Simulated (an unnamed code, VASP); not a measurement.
# NbC (Niobocarbide) in two plane-wave programs, part 2 of 2

One calculation is typed for both programs; each brings its own data sets. How far apart do they land? The cell is taken from a series of runs on this material, whose earlier steps may have relaxed, scaled, displaced or heated it; both programs get it as it stands.

VASP 6.6.1 and the unnamed code.

So far: The structure; VASP: zone-centre phonons, LDA.

### 3. The unnamed code: zone-centre phonons, LDA

Level of this step: the unnamed code beside VASP: Kohn-Sham DFT, plane waves, LDA (unnamed code).

The unnamed code runs on its PAW soft_1 files.

The same cell, functional (in two slightly different forms), mesh and smearing now go to the unnamed code, which takes its cutoff from its data sets.

The input, input.yaml:

```yaml
crystal:
  lattice:
    - [0.0, 2.2244574914, 2.2244574914]
    - [2.2244574914, 0.0, 2.2244574914]
    - [2.2244574914, 2.2244574914, 0.0]
  atoms:
    - { symbol: Nb, position: [0.0, 0.0, 0.0] }
    - { symbol: C, position: [0.5, 0.5, 0.5] }
kpoints:
  mp_grid: { grid: [16, 16, 16] }
hamiltonian:
  xc: lda
  pseudopotentials: { kind: paw, paw: { folder: soft_1 }, xc_functional: pbe }
scf:
  occupations: { method: methfessel_paxton, width: 0.2 }
  lower_state_search: "off"
output:
  eigenvalues: true
phonons:
  method: dfpt
  qmesh: [4, 4, 4]
  temperatures: { t_max: 1000, t_step: 50 }
  qpath:
    path:
      - [[0.0, 0.0, 0.0], [0.5, 0.0, 0.5], [0.625, 0.25, 0.625]]
      - [[0.375, 0.375, 0.75], [0.0, 0.0, 0.0], [0.5, 0.5, 0.5], [0.5, 0.25, 0.75], [0.5, 0.0, 0.5]]
    npoints: 10
```

Started as:

```
$ dft run input.yaml --threads 8 --pin off --max-ram 16384MiB --backend cpu --events-out ev --progress --plain --runs-dir out
```

Numbers of over 12 decimals in the logs are rounded to 6 here.

The program printed:

```text
Engine: dft, aarch64-unknown-linux-gnu
Pseudopotentials: kind: paw
Pseudopotential: Nb, paw, valence charge 13, recommended cutoff 420 eV (normal), soft_1/Nb.paw
Pseudopotential: C, paw, valence charge 4, recommended cutoff 420 eV (normal), soft_1/C.paw
Functional definition: SPW92
  exchange = slater_x
  correlation = pw_c
Crystal: 2 atoms, lattice volume = 22.014 Å³
Basis set: ecut = 420 eV, 411 PW (Γ), exchange–correlation on 48×48×48 points (8 copies of the dense FFT grid, shifted against one another)
Bands: 13, of which v1, the nominal top of the filled ones, is band 9 counted from 1 (8 counted from 0)
Symmetry: 48 space group operations
k-points: 145 of 4096
Non-local potential: Nb, projectors of the file, l = 0: 3, l = 1: 2, l = 2: 2, l = 3: 1
Non-local potential: C, projectors of the file, l = 0: 2, l = 1: 2, l = 2: 1
PAW form: soft (Blöchl's): semilocal exchange-correlation on the pseudo side does not see the compensation charge
PAW frozen core: Nb, regenerated for the run's functional, and the local potential with it (the file was generated under x = pbe(κ = 0.804, μ = 0.219515), c = pbe(β = 0.066725))
PAW frozen core: C, regenerated for the run's functional, and the local potential with it (the file was generated under x = pbe(κ = 0.804, μ = 0.219515), c = pbe(β = 0.066725))
PAW one-centre angular grid: Nb, 590 points (default); XC on 64 Gauss nodes
PAW one-centre angular grid: C, 110 points (default); XC on 64 Gauss nodes
Initial density: superposition of atomic densities (chi_scale 0.1, normalization cell, long waves kept (reshape's long-wave potential 0.00 eV rms))
Initial wavefunctions: pseudopotential atomic-orbital guess
Functional: x = slater, c = lda
SCF iter   1: F=—  HF=-4689.113344 eV  |F-HF|=—  |Δ(HF+E_count)|=         —  Δρ=1.66e-1  dr2=8.74e0  ethr=3.10e-3  ⟨swp⟩=5.0  Hψ=20240  notcnv=0  defer=2
automatic band count: the SCF goes on with 17 bands, as 13 were too few: they end inside the smearing window of the response
preconditioner: auto → none  [metal: Δε(μ)=0.012 eV  Ē_g=14.995 eV  σ=0.200 eV  W_gap=0.05  n_scr=8 (ndim 8)  ℏωp=23.7 eV  f_vac=0.000  D(μ)=0.69/eV (n_scr^D=0)  sad-step TF]
SCF iter   2: F=—  HF=-4688.087966 eV  |F-HF|=—  |Δ(HF+E_count)|=    1.03e0  S|Δr|=    0.00e0  Δρ=1.23e-1  dr2=4.85e0  ethr=3.10e-3  ⟨swp⟩=2.0  Hψ=4362  notcnv=0  defer=438
SCF iter   3: F=—  HF=-4686.944220 eV  |F-HF|=—  |Δ(HF+E_count)|=    1.14e0  S|Δr|=    0.00e0  Δρ=3.38e-2  dr2=3.60e-1  ethr=3.10e-3  ⟨swp⟩=3.1  Hψ=3878  notcnv=0  defer=438
SCF iter   4: F=—  HF=-4686.861839 eV  |F-HF|=—  |Δ(HF+E_count)|=   8.24e-2  S|Δr|=    0.00e0  Δρ=1.28e-3  dr2=2.12e-4  ethr=2.12e-3  ⟨swp⟩=2.1  Hψ=4043  notcnv=0  defer=446
SCF iter   5: F=—  HF=-4686.861906 eV  |F-HF|=—  |Δ(HF+E_count)|=   6.71e-5  S|Δr|=    0.00e0  Δρ=3.74e-4  dr2=4.05e-5  ethr=1.25e-6  ⟨swp⟩=2.0  Hψ=3097  notcnv=0  defer=446
SCF iter   6: F=—  HF=-4686.861893 eV  |F-HF|=—  |Δ(HF+E_count)|=   1.30e-5  S|Δr|=    0.00e0  Δρ=5.67e-5  dr2=8.55e-7  ethr=2.38e-7  ⟨swp⟩=2.6  Hψ=3273  notcnv=0  defer=446
SCF iter   7: F=—  HF=-4686.861894 eV  |F-HF|=—  |Δ(HF+E_count)|=   3.31e-7  S|Δr|=    0.00e0  Δρ=1.25e-5  dr2=4.61e-8  ethr=5.03e-9  ⟨swp⟩=1.1  Hψ=2058  notcnv=0  defer=446
SCF iter   8: F=—  HF=-4686.861894 eV  |F-HF|=—  |Δ(HF+E_count)|=   1.09e-8  S|Δr|=    0.00e0  Δρ=6.82e-7  dr2=6.53e-11  ethr=2.71e-10  ⟨swp⟩=2.1  Hψ=2660  notcnv=0  defer=446
SCF iter   9: F=-4686.861894 eV  HF=-4686.861894 eV  |F-HF|=0.00e0  |Δ(HF+E_count)|=  9.09e-12  S|Δr|=    0.00e0  Δρ=1.13e-7  dr2=3.94e-12  ethr=1.00e-12  ⟨swp⟩=10.5  Hψ=12422  notcnv=0
SCF 1 converged in 9 iterations: F = -4686.861894 eV  dr2 = 3.94e-12
  greatest PAW one-centre occupation: 0.997 electrons in one spin orbital (limit 2), on the Nb atom at site 0 (counted from 0), in its partial waves of l = 0
phonons: the bands overlap, so this run is a metal and interpolates without the dipole-dipole term. If the crystal is really an insulator or semiconductor, its LO-TO splitting is missing
NSCF: frozen V_eff on 145 k-points
NSCF: frozen V_eff on 349 k-points
DFPT response loops at q = (0, 0, 0) (fractional): preconditioner auto → Kerker (q_TF=auto, 2.613 Å⁻¹) (partly filled bands, converged f_vac=0.000); β = 1.00, the filter's whole step (`scf.mixing.beta` (0.50) is not read by the response loops under this deck's `scf.mixing.preconditioner`; to damp them name `kerker` or `kerker_dos`, under which they read `scf.mixing.beta`, and type it under 1.00, their step now; both keys bind the ground state too); Broyden in place of MSR1
NSCF: frozen V_eff on 4352 k-points
DFPT response loops at q = (0, 0, 0.25) (fractional): mixed as the last ones told, above
NSCF: frozen V_eff on 2196 k-points
DFPT response loops at q = (0, 0, -0.5) (fractional): mixed as the last ones told, above
NSCF: frozen V_eff on 2320 k-points
DFPT response loops at q = (0, 0.25, 0.25) (fractional): mixed as the last ones told, above
NSCF: frozen V_eff on 8192 k-points
DFPT response loops at q = (0, 0.25, -0.5) (fractional): mixed as the last ones told, above
NSCF: frozen V_eff on 4352 k-points
DFPT response loops at q = (0, 0.25, -0.25) (fractional): mixed as the last ones told, above
NSCF: frozen V_eff on 1242 k-points
DFPT response loops at q = (0, -0.5, -0.5) (fractional): mixed as the last ones told, above
NSCF: frozen V_eff on 2320 k-points
DFPT response loops at q = (0.25, -0.5, -0.25) (fractional): mixed as the last ones told, above
SCF converged after 9 iterations
Stability not checked: this state was not tested for a lower state beside it, because cold or Methfessel-Paxton smearing, or corrected tetrahedra, fill the levels in a way that the test cannot read (fill_not_monotonic; see scf.lower_state_search)
Free energy (F): -4686.861894 eV
Harris-Foulkes:  -4686.861894 eV  (|F-HF|=0.00e0)
Internal energy: -4686.861695 eV  (E = F + TS)
E sigma→0 (E₀):  -4686.861844 eV
Entropy (-TS):   -0.000199 eV (-0.099 meV/atom)
Fermi energy:    18.802131 eV
--- Per-component energies (eV) ---
  E_band       = -31.403172
  E_kinetic    = 461.722059
  E_local      = -645.655616  (includes V_loc(G=0)·N_el)
  E_nonlocal   = 120.983677
  E_hartree    = 210.010714
  E_xc         = -213.232818
  E_vxc        = -260.489623  (∫ρ·V_xc dr)
  E_paw        = -3065.100483  (= ΣΔE_a)
  E_vpaw       = -127.985101  (= ΣTr[D̂ρ^β])
  E_aug_tail   = 0.000044  (compensation charges beyond the density's cutoff)
  E_ewald      = -1556.077797
  E_core_change = 0.488526  (= ΣΔE_core)
  E_smearing   = -0.000199  (= −TS)
  E_closure    = -0.000000  (closes the sum)
  Σ components = -4686.861894   (vs F -4686.861894, Δ=0.00e0)
--- Band table (eV; the first three rows and the last of 145) ---
  k-point 0: bands = [... 5 lower, 17.4630, 17.4630, 17.4630, 18.5969, 18.5969, 18.5969, 19.1838, 19.1838, ... 4 higher]
  k-point 1: bands = [... 5 lower, 17.0038, 17.3016, 17.3016, 18.0020, 18.0020, 18.8655, 20.1394, 20.1394, ... 4 higher]
  k-point 2: bands = [... 5 lower, 16.1213, 16.5148, 16.5148, 18.0703, 18.0703, 19.2502, 21.4451, 21.4451, ... 4 higher]
  k-point 144: bands = [... 5 lower, 14.1315, 14.4217, 14.4217, 20.3741, 20.3741, 22.1307, 24.1140, 24.4215, ... 4 higher]
--- Phonons (Γ-DFPT): 2 representative perturbations + reference (Σ response iterations 6) ---
  ASR residual: 8.781e-5 → 0.000e0 eV/Å²; symmetrization residual: 1.187e-6 eV/Å²
  ASR residual per site (eV/Å²): 8.78e-5 1.83e-5
  Γ frequencies (cm⁻¹): 0.00 0.00 0.00 538.60 538.60 538.60
--- Phonons (arbitrary-q DFPT): 8 irreducible q on the 4×4×4 mesh ---
  q = [0.0000, 0.0000, 0.0000] (star 1, of the zone-centre solve; hermiticity 2.09e-7, symmetrization 1.30e-14): -0.00 -0.00 0.00 538.60 538.60 538.60
  q = [0.0000, 0.0000, 0.2500] (star 8, 2 solved perturbations on 2176 of 4096 k-point pairs; hermiticity 1.06e-7, symmetrization 3.44e-14): 142.31 142.31 220.62 565.96 565.96 617.26
  q = [0.0000, 0.0000, -0.5000] (star 4, 2 solved perturbations on 1098 of 4096 k-point pairs; hermiticity 6.86e-15, symmetrization 6.64e-14): 107.15 107.15 147.79 591.94 591.94 652.07
  q = [0.0000, 0.2500, 0.2500] (star 6, 4 solved perturbations in 3616 linear systems a pass and spin channel, the states on 1160 of 4096 k-point pairs; hermiticity 1.85e-7, symmetrization 1.52e-14): 156.93 156.93 201.34 539.83 539.83 625.97
  q = [0.0000, 0.2500, -0.5000] (star 24, 4 solved perturbations in 12544 linear systems a pass and spin channel, the states on 4096 of 4096 k-point pairs; hermiticity 1.99e-7, symmetrization 1.13e-14): 182.39 196.73 229.80 569.52 584.35 600.25
  q = [0.0000, 0.2500, -0.2500] (star 12, 4 solved perturbations in 6672 linear systems a pass and spin channel, the states on 2176 of 4096 k-point pairs; hermiticity 1.95e-7, symmetrization 7.99e-15): 139.82 178.34 199.41 537.87 592.15 631.45
  q = [0.0000, -0.5000, -0.5000] (star 3, 4 solved perturbations in 1940 linear systems a pass and spin channel, the states on 621 of 4096 k-point pairs; hermiticity 2.11e-7, symmetrization 4.81e-14): 207.19 207.19 239.71 555.23 555.23 591.71
  q = [0.2500, -0.5000, -0.2500] (star 6, 4 solved perturbations in 3498 linear systems a pass and spin channel, the states on 1160 of 4096 k-point pairs; hermiticity 2.16e-7, symmetrization 3.70e-14): 185.59 225.79 225.79 549.74 549.74 600.56
  sum rule: each row above includes the acoustic sum rule's correction from the zone centre's row sums; it moved no ω² by more than (0.64 cm⁻¹)²
  mesh force constants: q→R imaginary residual 2.81e-18; ASR residual 8.781e-5 → 0.000e0 eV/Å²; symmetrization residual 2.132e-14 eV/Å²
  interpolated dispersion: 62 rows × 6 modes
  density of states and harmonic sums: on the 24×24×24 q-mesh, interpolated from the force constants of a 4×4×4 supercell (no non-analytic term)
  largest difference from the sums on the solved wave vectors: F 7.89e-3 eV, S 1.19e-5 and C_V 4.02e-6 eV/K
  zero-point energy: 0.142569 eV/cell   skipped modes (ω ≤ 0): 3   left out of the sums: 3.62e-5 of the cell's modes: C_V's classical limit lies that fraction below 3 k_B per atom; for a crystal, a wire or a layer, F and S can be off by more, and a phonons.interpolated_qmesh denser along its periods is the remedy for the sampling
```

The job ended after 2.3 min (8 threads of Arm Neoverse V1, shared host; peak memory 3.2 GiB).

### 4. Comparison

Known differences besides the potentials themselves: the two LDA forms differ slightly; VASP's run holds the zone centre alone; the cutoff is 420 eV in the unnamed code and 600 eV in VASP; VASP's log shows a relativistic correction to its local exchange, the unnamed code's none. Total energies have different zeros and are not compared.

Both answers:

| quantity | unnamed code | VASP | difference |
| --- | --- | --- | --- |
| optical mode 1 to 3 (cm⁻¹) | 538.6 | 539.8 | -0.22 % |

Modes are paired by rising frequency, not by their patterns, so a pair may set unlike modes beside each other; they are those without the splitting of longitudinal modes.

### 5. Results

```
r.m.s. difference of the optical zone-centre modes, each program's sorted by frequency (zone-centre phonons, LDA) : 1.2 cm⁻¹
```

**Reading.** The r.m.s. difference of the optical zone-centre modes, each program's sorted by frequency is 1.2 cm⁻¹ (zone-centre phonons, LDA). Such differences can come from data sets, numerical settings and the points named under the comparisons, not from the functional's error against experiment.

[Lines on the potential files, build, host, timing and source positions are cut from VASP's logs without a mark.]

[Logs are printed without paths, hosts, clocks, repeated set-up lines and the standing remarks that a program may print on its own settings, such as how far it seeks lower states.]

[Hosts, paths, dates, database ids (printed as entryN), source tags and the programs' standing remarks are cut or masked in the printed files.]

[VASP runs that did not converge can be left out without a line of their own.]
